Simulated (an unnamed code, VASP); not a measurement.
**YS (Fm-3m) in two plane-wave programs**

Aim: how closely do two programs agree when they are given the same cell, functional and k mesh? The cell is taken from a series of runs on this material, whose earlier steps may have relaxed, scaled, displaced or heated it; both programs get it as it stands.

Main program and level: unnamed code; plane waves, with VASP 6.6.1 beside it; PBEsol.

### 1. Set-up

The structure is cubic, space group Fm-3m (No. 225). Conventional cell: a = 5.525 Å, b = 5.525 Å, c = 5.525 Å, α = 90.00°, β = 90.00°, γ = 90.00°. Y has 6 S at 2.76 Å nearest. Nearest to S lie 6 Y at 2.76 Å. Farther neighbours and most contacts between anions are not listed.

### 2. VASP: relaxation of cell and atoms, PBEsol

The relaxed volume is the usual yardstick between codes: in a stiff, nearly cubic crystal its relative difference is about their pressure difference at one cell divided by the bulk modulus.

Lines of VASP's logs that name or quote its potential files are left out.

Input file INCAR:

```
SYSTEM = YS
PREC = Accurate
ENCUT = 600
EDIFF = 1E-7
ISMEAR = -1
SIGMA = 0.05
LREAL = .FALSE.
LASPH = .TRUE.
NELM = 100
ALGO = Normal
ISIF = 3
LWAVE = .FALSE.
LCHARG = .FALSE.
GGA = PS
IBRION = 2
NSW = 80
EDIFFG = -0.01
```

Input file POSCAR:

```
YS
1.0
    0.0000000000      2.7624960000      2.7624960000
    2.7624960000      0.0000000000      2.7624960000
    2.7624960000      2.7624960000      0.0000000000
Y S
1 1
Direct
    0.5000000000      0.5000000000      0.5000000000
    0.0000000000      0.0000000000      0.0000000000
```

Input file KPOINTS:

```
Automatic mesh
0
G
  12 12 12
  0 0 0
```

PAW data sets: Y_sv and S (PBE family, release 64).

Started as:

```
mpirun -np 1 vasp_std > vasp.out
```

Numbers of over 12 decimals in the logs are rounded to 6 here.

Log:

```text
[banner, memory and clock lines left out]
POSCAR found type information on POSCAR Y S
 POSCAR found :  2 types and       2 ions
|                                                                             |
|                                                                             |
|     You enforced a specific xc type in the INCAR file but a different       |
|     [... a line on the potential file left out ...]
|     I HOPE YOU KNOW WHAT YOU ARE DOING!                                     |
|                                                                             |

 LDA part: xc-table for (Slater+PW92), standard interpolation
 POSCAR, INCAR and KPOINTS ok, starting setup
 FFT: planning ... GRIDC
 FFT: planning ... GRID_SOFT
 FFT: planning ... GRID
 WAVECAR not read
 entering main loop
N       E                     dE             d eps       ncg     rms          rms(c)
DAV:   1     0.632568044717E+02    0.63257E+02   -0.88332E+03  1736   0.142E+03
DAV:   2    -0.117977620651E+02   -0.75055E+02   -0.71880E+02  2232   0.265E+02
DAV:   3    -0.161006228422E+02   -0.43029E+01   -0.42107E+01  2676   0.488E+01
DAV:   4    -0.162348291409E+02   -0.13421E+00   -0.13383E+00  2424   0.719E+00
DAV:   5    -0.162374136830E+02   -0.25845E-02   -0.25828E-02  2388   0.900E-01    0.256E+01
DAV:   6    -0.155319337599E+02    0.70548E+00   -0.17024E+00  2048   0.820E+00    0.188E+01
DAV:   7    -0.154785652875E+02    0.53368E-01   -0.69872E-01  2676   0.545E+00    0.628E+00
DAV:   8    -0.154669483797E+02    0.11617E-01   -0.12605E-01  2060   0.241E+00    0.570E-01
DAV:   9    -0.154660443966E+02    0.90398E-03   -0.10014E-02  2200   0.674E-01    0.216E-01
DAV:  10    -0.154660012413E+02    0.43155E-04   -0.40584E-04  2320   0.192E-01    0.122E-01
DAV:  11    -0.154660025892E+02   -0.13479E-05   -0.17199E-04  2196   0.990E-02    0.705E-02
DAV:  12    -0.154659987429E+02    0.38463E-05   -0.14800E-05  2140   0.322E-02    0.274E-02
DAV:  13    -0.154659989640E+02   -0.22110E-06   -0.44091E-07  2336   0.596E-03    0.266E-02
DAV:  14    -0.154659982674E+02    0.69666E-06   -0.18160E-06  2088   0.101E-02    0.110E-03
DAV:  15    -0.154659982602E+02    0.71493E-08   -0.56960E-08  1452   0.218E-03
   1 F= -.15465998E+02 E0= -.15463142E+02  d E =-.154660E+02
       N       E                     dE             d eps       ncg     rms          rms(c)
DAV:   1    -0.158833636829E+02   -0.41737E+00   -0.90151E+00  2108   0.242E+01    0.650E+00
DAV:   2    -0.155396920196E+02    0.34367E+00   -0.62775E-01  2180   0.718E+00    0.285E+00
DAV:   3    -0.154540736558E+02    0.85618E-01   -0.51321E-01  2560   0.466E+00    0.214E+00
DAV:   4    -0.154630336775E+02   -0.89600E-02   -0.13989E-02  2112   0.948E-01    0.116E+00
DAV:   5    -0.154698899577E+02   -0.68563E-02   -0.15649E-02  2828   0.461E-01    0.171E-01
DAV:   6    -0.154702088346E+02   -0.31888E-03   -0.31108E-04  1988   0.151E-01    0.125E-01
DAV:   7    -0.154704006100E+02   -0.19178E-03   -0.34287E-04  2988   0.954E-02    0.941E-03
DAV:   8    -0.154704006670E+02   -0.56991E-07   -0.71795E-06  2088   0.232E-02    0.476E-03
DAV:   9    -0.154704007217E+02   -0.54691E-07   -0.60229E-07  2660   0.518E-03
   2 F= -.15470401E+02 E0= -.15467997E+02  d E =-.440246E-02
       N       E                     dE             d eps       ncg     rms          rms(c)
DAV:   1    -0.155638883213E+02   -0.93488E-01   -0.18036E+00  2056   0.109E+01    0.277E+00
DAV:   2    -0.154986595156E+02    0.65229E-01   -0.15859E-01  2160   0.353E+00    0.138E+00
DAV:   3    -0.154791806993E+02    0.19479E-01   -0.11254E-01  2520   0.219E+00    0.104E+00
DAV:   4    -0.154811814829E+02   -0.20008E-02   -0.43495E-03  2132   0.561E-01    0.567E-01
DAV:   5    -0.154826487242E+02   -0.14672E-02   -0.35287E-03  2916   0.239E-01    0.778E-02
DAV:   6    -0.154826661179E+02   -0.17394E-04   -0.58351E-05  1964   0.583E-02    0.611E-02
DAV:   7    -0.154827205137E+02   -0.54396E-04   -0.71705E-05  3352   0.593E-02    0.234E-02
DAV:   8    -0.154827196800E+02    0.83372E-06   -0.17384E-06  2376   0.112E-02    0.530E-03
DAV:   9    -0.154827196308E+02    0.49171E-07   -0.19325E-07  2004   0.295E-03
   3 F= -.15482720E+02 E0= -.15480111E+02  d E =-.167214E-01
[... lines that VASP prints between these steps are left out, but for these:]
 reached required accuracy - stopping structural energy minimisation
```

Parts of OUTCAR (step 2):

```text
 ion  position               nearest neighbor table
   1  0.500  0.500  0.500-   2 2.76   2 2.76   2 2.76   2 2.76   2 2.76   2 2.76
   2  0.000  0.000  0.000-   1 2.76   1 2.76   1 2.76   1 2.76   1 2.76   1 2.76

----------------------------------------------------------------------------------------

  volume of cell :      42.1633

  direct lattice vectors                    reciprocal lattice vectors
     0.000000000  2.762496000  2.762496000    -0.180995737  0.180995737  0.180995737
     2.762496000  0.000000000  2.762496000     0.180995737 -0.180995737  0.180995737
     2.762496000  2.762496000  0.000000000     0.180995737  0.180995737 -0.180995737

 Following reciprocal coordinates:
            Coordinates               Weight
  0.000000  0.000000  0.000000      1.000000
  0.083333  0.000000  0.000000      8.000000
  0.166667  0.000000  0.000000      8.000000
  0.250000  0.000000  0.000000      8.000000
  0.333333  0.000000  0.000000      8.000000
  0.416667  0.000000  0.000000      8.000000
  0.500000  0.000000  0.000000      4.000000
  0.083333  0.083333  0.000000      6.000000
  0.166667  0.083333  0.000000     24.000000
  0.250000  0.083333  0.000000     24.000000
  0.333333  0.083333  0.000000     24.000000
  0.416667  0.083333  0.000000     24.000000
  0.500000  0.083333  0.000000     24.000000
 -0.416667  0.083333  0.000000     24.000000
 -0.333333  0.083333  0.000000     24.000000
 -0.250000  0.083333  0.000000     24.000000
 -0.166667  0.083333  0.000000     24.000000
 -0.083333  0.083333  0.000000     12.000000
  0.166667  0.166667  0.000000      6.000000
  0.250000  0.166667  0.000000     24.000000
  0.333333  0.166667  0.000000     24.000000
  0.416667  0.166667  0.000000     24.000000
  0.500000  0.166667  0.000000     24.000000
 -0.416667  0.166667  0.000000     24.000000
 [... further k-points ...]
   k-points           NKPTS =     72   k-points in BZ     NKDIM =     72   number of bands    NBANDS=     12
[...]
2     -16.4059      2.00000
      3     -16.3233      2.00000
      4     -16.3168      2.00000
      5      -8.0078      2.00000
      6       2.0875      2.00000
      7       2.9663      2.00000
      8       3.0466      2.00000
      9       6.3851      1.99986
     10       7.4084      0.00004
     11       7.4379      0.00002
     12       8.0389      0.00000

 k-point    10 :       0.2500    0.0833    0.0000
  band No.  band energies     occupation
      1     -36.3292      2.00000
      2     -16.5147      2.00000
      3     -16.3343      2.00000
      4     -16.3232      2.00000
      5      -7.7251      2.00000
      6       1.3475      2.00000
      7       2.4049      2.00000
      8       2.5967      2.00000
      9       6.6073      1.98848
     10       7.8541      0.00000
     11       7.9746      0.00000
     12       9.0036      0.00000

 k-point    11 :       0.3333    0.0833    0.0000
  band No.  band energies     occupation
      1     -36.3210      2.00000
      2     -16.6292      2.00000
      3     -16.3430      2.00000
      4     -16.3337      2.00000
      5      -7.3992      2.00000
      6       0.6367      2.00000
      7       1.9400      2.00000
      8       2.1581      2.00000
      9       7.0266      0.07572
     10       8.4789      0.00000
     11       8.6947      0.00000
     12      10.1467      0.00000

 k-point    12 :       0.4167    0.0833    0.0000
  band No.  band energies     occupation
      1     -36.3143      2.00000
      2     -16.7198      2.00000
      3     -16.3473      2.00000
      4     -16.3456      2.00000
      5      -7.1140      2.00000
      6       0.0799      2.00000
      7       1.6555      2.00000
      8       1.8210      2.00000
      9       7.6478      0.00000
     10       9.2434      0.00000
     11       9.4469      0.00000
     12      10.4765      0.00000

 [... further k-points ...]

------------------------ aborting loop because EDIFF is reached ----------------------------------------

  FORCE on cell =-STRESS in cart. coord.  units (eV):
  Direction    XX          YY          ZZ          XY          YZ          ZX
  --------------------------------------------------------------------------------------
  augment    -2.15532    -2.15532    -2.15532    -0.00000    -0.00000    -0.00000
  -------------------------------------------------------------------------------------
  Total       -0.0024512     -0.0024512     -0.0024512     -0.0000000      0.0000000      0.0000000
  in kB       -0.0965675     -0.0965675     -0.0965675     -0.0000000      0.0000000      0.0000000
  external PRESSURE =      -0.0965675 kB  Pullay stress =       0.0000000 kB

 VOLUME and BASIS-vectors are now :
 -----------------------------------------------------------------------------
  energy-cutoff  :      600.00
  volume of cell :       40.67
      direct lattice vectors                 reciprocal lattice vectors
     0.000000000  2.729461076  2.729461076    -0.183186346  0.183186346  0.183186346
     2.729461076 -0.000000000  2.729461076     0.183186346 -0.183186346  0.183186346
     2.729461076  2.729461076  0.000000000     0.183186346  0.183186346 -0.183186346

 POSITION                                       TOTAL-FORCE (eV/Angst)
 -----------------------------------------------------------------------------------
      2.72946      2.72946      2.72946         0.000000      0.000000      0.000000
      0.00000      0.00000      0.00000        -0.000000     -0.000000     -0.000000
 -----------------------------------------------------------------------------------
    total drift:                                0.000000     -0.000000      0.000000

  FREE ENERGIE OF THE ION-ELECTRON SYSTEM (eV)
  ---------------------------------------------------
  free  energy   TOTEN  =       -15.4827196308 eV

  energy  without entropy=      -15.4775019525  energy(sigma->0) =      -15.48011079

 reached required accuracy - stopping structural energy minimisation

[... 12 further parts left out ...]
```

CONTCAR:

```
YS
   1.00000000000000
     0.0000000000000000    2.7294610763400291    2.7294610763400291
     2.7294610763400291   -0.0000000000000000    2.7294610763400291
     2.7294610763400291    2.7294610763400291    0.0000000000000000
  Y               S
     1     1
Direct
     0.5000000000000000    0.5000000000000000    0.5000000000000000
     0.0000000000000000    0.0000000000000000    0.0000000000000000
```

### 3. The unnamed code: relaxation of cell and atoms, PBEsol

The unnamed code runs on its PAW soft_1 files.

The same cell, functional, mesh and smearing now go to the unnamed code.

Input file input.yaml:

```yaml
crystal:
  lattice:
    - [0.0, 2.762496, 2.762496]
    - [2.762496, 0.0, 2.762496]
    - [2.762496, 2.762496, 0.0]
  atoms:
    - { symbol: "Y", position: [0.5, 0.5, 0.5] }
    - { symbol: S, position: [0.0, 0.0, 0.0] }
basis:
  ecutwfc: 420
  xc_grid: 2
hamiltonian:
  xc: pbesol
  pseudopotentials: { kind: paw, paw: { folder: soft_1 }, xc_functional: pbe }
kpoints:
  mp_grid: { grid: [12, 12, 12] }
scf:
  occupations: { method: fermi_dirac, width: 0.05 }
  max_iter: 150
output:
  forces: true
  stress: true
relax:
  f_tol: 0.01
  max_steps: 60
  cell: {}
checkpoint:
  write: "../pbesol.run"
  compress: false
  write_wavefunctions: false
  write_every: 100000
```

Started as:

```
dft run input.yaml --threads 4 --pin off --max-ram 6594MiB --backend cpu --events-out ev --progress --plain --runs-dir out
```

Log:

```text
Engine: dft, aarch64-unknown-linux-gnu
Pseudopotentials: kind: paw
Pseudopotential: Y, paw, valence charge 11, recommended cutoff 420 eV (normal), soft_1/Y.paw
Pseudopotential: S, paw, valence charge 6, recommended cutoff 420 eV (normal), soft_1/S.paw
Functional definition: PBEsol
  exchange = pbesol_x
  correlation = pbesol_c
Crystal: 2 atoms, lattice volume = 42.163 Å³
Basis set: ecut = 420 eV, 869 PW (Γ), exchange–correlation on 54×54×54 points (8 copies of the dense FFT grid, shifted against one another)
Bands: 13, of which v1, the nominal top of the filled ones, is band 9 counted from 1 (8 counted from 0)
Symmetry: 48 space group operations
Space group: Fm-3m (ITA 225), of the structure as read, at distance tolerance 3.5e-5 Å
k-points: 72 of 1728
Non-local potential: Y, projectors of the file, l = 0: 3, l = 1: 2, l = 2: 2, l = 3: 1
Non-local potential: S, projectors of the file, l = 0: 2, l = 1: 2, l = 2: 1
PAW form: soft (Blöchl's): semilocal exchange-correlation on the pseudo side does not see the compensation charge
PAW frozen core: Y, regenerated for the run's functional, and the local potential with it (the file was generated under x = pbe(κ = 0.804, μ = 0.219515), c = pbe(β = 0.066725))
PAW frozen core: S, regenerated for the run's functional, and the local potential with it (the file was generated under x = pbe(κ = 0.804, μ = 0.219515), c = pbe(β = 0.066725))
PAW one-centre angular grid: Y, 590 points (default); XC on 64 Gauss nodes
PAW one-centre angular grid: S, 110 points (default); XC on 64 Gauss nodes
Initial density: superposition of atomic densities (chi_scale 0.1, normalization cell, long waves kept (reshape's long-wave potential 0.00 eV rms))
Initial wavefunctions: pseudopotential atomic-orbital guess
Functional: x = pbesol(κ = 0.804, μ = 0.123457), c = pbesol(β = 0.046)
SCF iter   1: F=—  HF=-4684.359156 eV  |F-HF|=—  |Δ(HF+E_count)|=         —  Δρ=2.42e-2  dr2=2.75e-1  ethr=3.10e-3  ⟨swp⟩=6.2  Hψ=5896  notcnv=0
preconditioner: auto → Kerker (q_TF=auto, 2.345 Å⁻¹)  [metal: Δε(μ)=0.077 eV  Ē_g=8.907 eV  σ=0.050 eV  W_gap=0.36  n_scr=14 (ndim 8)  ℏωp=17.2 eV  f_vac=0.000  D(μ)=0.55/eV (n_scr^D=0)]
SCF iter   2: F=—  HF=-4684.289399 eV  |F-HF|=—  |Δ(HF+E_count)|=   6.98e-2  Δρ=1.23e-2  dr2=6.59e-2  ethr=1.62e-3  ⟨swp⟩=2.1  Hψ=1771  notcnv=0  defer=3
SCF iter   3: F=—  HF=-4684.271598 eV  |F-HF|=—  |Δ(HF+E_count)|=   1.78e-2  Δρ=2.58e-3  dr2=3.47e-3  ethr=3.88e-4  ⟨swp⟩=3.4  Hψ=1892  notcnv=0  defer=3
SCF iter   4: F=—  HF=-4684.271092 eV  |F-HF|=—  |Δ(HF+E_count)|=   5.07e-4  Δρ=4.95e-4  dr2=1.05e-4  ethr=2.04e-5  ⟨swp⟩=2.0  Hψ=1184  notcnv=0  defer=3
SCF iter   5: F=—  HF=-4684.271082 eV  |F-HF|=—  |Δ(HF+E_count)|=   9.04e-6  Δρ=1.45e-4  dr2=1.07e-5  ethr=6.20e-7  ⟨swp⟩=2.0  Hψ=1209  notcnv=0  defer=3
SCF iter   6: F=—  HF=-4684.271080 eV  |F-HF|=—  |Δ(HF+E_count)|=   2.47e-6  Δρ=2.49e-5  dr2=2.11e-7  ethr=6.27e-8  ⟨swp⟩=2.1  Hψ=1199  notcnv=0  defer=3
SCF iter   7: F=-4684.271080 eV  HF=-4684.271080 eV  |F-HF|=1.15e-9  |Δ(HF+E_count)|=   1.20e-7  Δρ=4.06e-6  dr2=6.70e-9  ethr=5.88e-10  ⟨swp⟩=4.9  Hψ=3191  notcnv=0
SCF 1 converged in 7 iterations: F = -4684.271080 eV  dr2 = 6.70e-9
  greatest PAW one-centre occupation: 0.992 electrons in one spin orbital (limit 2), on the Y atom at site 0 (counted from 0), in its partial waves of l = 0
relax step   1: F+E_penalty+E_count = -4684.27108011 eV  Δ(F+E_penalty+E_count) = +0.000e0 eV  max|allowed force component| = 1.673e-29 eV/Å  Δτ_max = 0.0000 Å  P = -3.453 GPa  Ω = 42.163 Å³  (7 SCF iters, dr2 threshold 1.00e-7 eV, accepted)
[...]
relax step   2: F+E_penalty+E_count = -4684.26559059 eV  Δ(F+E_penalty+E_count) = +5.490e-3 eV  max|allowed force component| = 6.467e-30 eV/Å  Δτ_max = 0.0000 Å  P = +4.597 GPa  Ω = 39.047 Å³  energy of the carried Pulay correction = +2.940e-4 eV  (5 SCF iters, dr2 threshold 2.00e-7 eV, rejected (line search))
[...]
relax step   3: F+E_penalty+E_count = -4684.28777523 eV  Δ(F+E_penalty+E_count) = -1.670e-2 eV  max|allowed force component| = 3.405e-29 eV/Å  Δτ_max = 0.0000 Å  P = -0.252 GPa  Ω = 40.768 Å³  energy of the carried Pulay correction = +1.289e-4 eV  (7 SCF iters, accepted)
[...]
relax step   4: F+E_penalty+E_count = -4684.28786355 eV  Δ(F+E_penalty+E_count) = -8.832e-5 eV  max|allowed force component| = 2.761e-29 eV/Å  Δτ_max = 0.0000 Å  P = +0.016 GPa  Ω = 40.662 Å³  energy of the carried Pulay correction = +1.389e-4 eV  (3 SCF iters, dr2 threshold 1.59e-7 eV, accepted)
[...]
relax step   5: F+E_penalty+E_count = -4684.28772620 eV  Δ(F+E_penalty+E_count) = +1.373e-4 eV  max|allowed force component| = 3.602e-29 eV/Å  Δτ_max = 0.0000 Å  P = +0.016 GPa  Ω = 40.662 Å³  stress off target by 1.63e-2 GPa  SCF on the basis re-selected at this cell (its energy is not comparable with the rows above)  (5 SCF iters)
basis re-selected at this cell: Δ(F+E_penalty+E_count) = +1.373e-4 eV, ΔP = +0.000 GPa vs the last step (what re-selecting the basis moved, of the pressure what is left beyond the Pulay correction that the steps carried, after the strain that the cell walked since its last selection, with what the two solves' SCF thresholds leave and, on support functions, any second-order correction that the steps lacked; it is no m [...]
SCF converged after 5 iterations
Free energy (F): -4684.287726 eV
Harris-Foulkes:  -4684.287726 eV  (|F-HF|=1.82e-12)
Internal energy: -4684.282517 eV  (E = F + TS)
E sigma→0 (E₀):  -4684.285122 eV
Entropy (-TS):   -0.005209 eV (-2.605 meV/atom)
Fermi energy:    12.570516 eV
--- Per-component energies (eV) ---
  E_band       = -73.277662
  E_kinetic    = 426.955165
  E_local      = -598.407597  (includes V_loc(G=0)·N_el)
  E_nonlocal   = 62.113954
  E_hartree    = 188.374874
  E_xc         = -268.365394
  E_vxc        = -291.683847  (∫ρ·V_xc dr)
  E_paw        = -3355.997236  (= ΣΔE_a)
  E_vpaw       = -49.005072  (= ΣTr[D̂ρ^β])
  E_aug_tail   = 0.000023  (compensation charges beyond the density's cutoff)
  E_ewald      = -1139.167030
  E_core_change = 0.210723  (= ΣΔE_core)
  E_smearing   = -0.005209  (= −TS)
  E_closure    = 0.000000  (closes the sum)
  Σ components = -4684.287726   (vs F -4684.287726, Δ=0.00e0)
--- Forces (eV/Å), atoms counted from 1 ---
  atom   1  Y     -0.00000000    -0.00000000     0.00000000
  atom   2  S      0.00000000    -0.00000000     0.00000000
  max |Σ_I F_I| component: 6.26e-29 eV/Å
--- Stress (GPa, compression-positive) ---
        0.016310      -0.000000      -0.000000
       -0.000000       0.016310       0.000000
       -0.000000      -0.000000       0.016310
  P = ⅓ Tr σ = 0.0163 GPa (0.163 kbar)
--- Relaxed structure (4 steps of the walk, 3 accepted, 1 SCFs on fresh bases) ---
  F+E_penalty+E_count = -4684.28772620 eV   max|allowed force component| = 3.602e-29 eV/Å   (the final SCF, on the basis selected at the relaxed cell)
  cell:  # Å, volume = 40.6615 Å³
    - [0, 2.729300, 2.729300]
    - [2.729300, 0, 2.729300]
    - [2.729300, 2.729300, 0]
  atoms:
    - { symbol: Y, position: [0.500000, 0.500000, 0.500000] }
    - { symbol: S, position: [0, 0, 0] }
```

Elapsed: 2.5 s, on 4 threads of Arm Neoverse V2, shared host; peak memory 0.35 GiB.

### 4. Differences

Known differences besides the potentials themselves: the cutoff is 420 eV in the unnamed code and 600 eV in VASP; the unnamed code makes its cores anew for this functional, VASP keeps those of its PBE data sets; the unnamed code adds a Pulay correction to the stress that steers its cell, VASP none. Total energies have different zeros and are not compared.

The two programs side by side:

| quantity | unnamed code | VASP | difference |
| --- | --- | --- | --- |
| volume (Å³) | 40.66 | 40.67 | -0.02 % |
| edge a after relaxation, in the typed setting (Å) | 3.860 | 3.860 | -0.01 % |

### 5. Results

```
difference in volume (relaxation of cell and atoms, PBEsol) : -0.018 %
```

In words: The difference in volume is -0.018 % (relaxation of cell and atoms, PBEsol), within the 1.2 % picked in this series as the mark of a large difference, as far as the stopping tolerances let one tell. How closely two codes agree says nothing of how well the functional describes the real material.

[Lines on the potential files, build, host, timing and source positions are cut from VASP's logs without a mark.]

[Logs are printed without paths, hosts, clocks, repeated set-up lines and the standing remarks that a program may print on its own settings, such as how far it seeks lower states.]

[Hosts, paths, dates, database ids (printed as entryN), source tags and the programs' standing remarks are cut or masked in the printed files.]

[VASP runs that did not converge can be left out without a line of their own.]
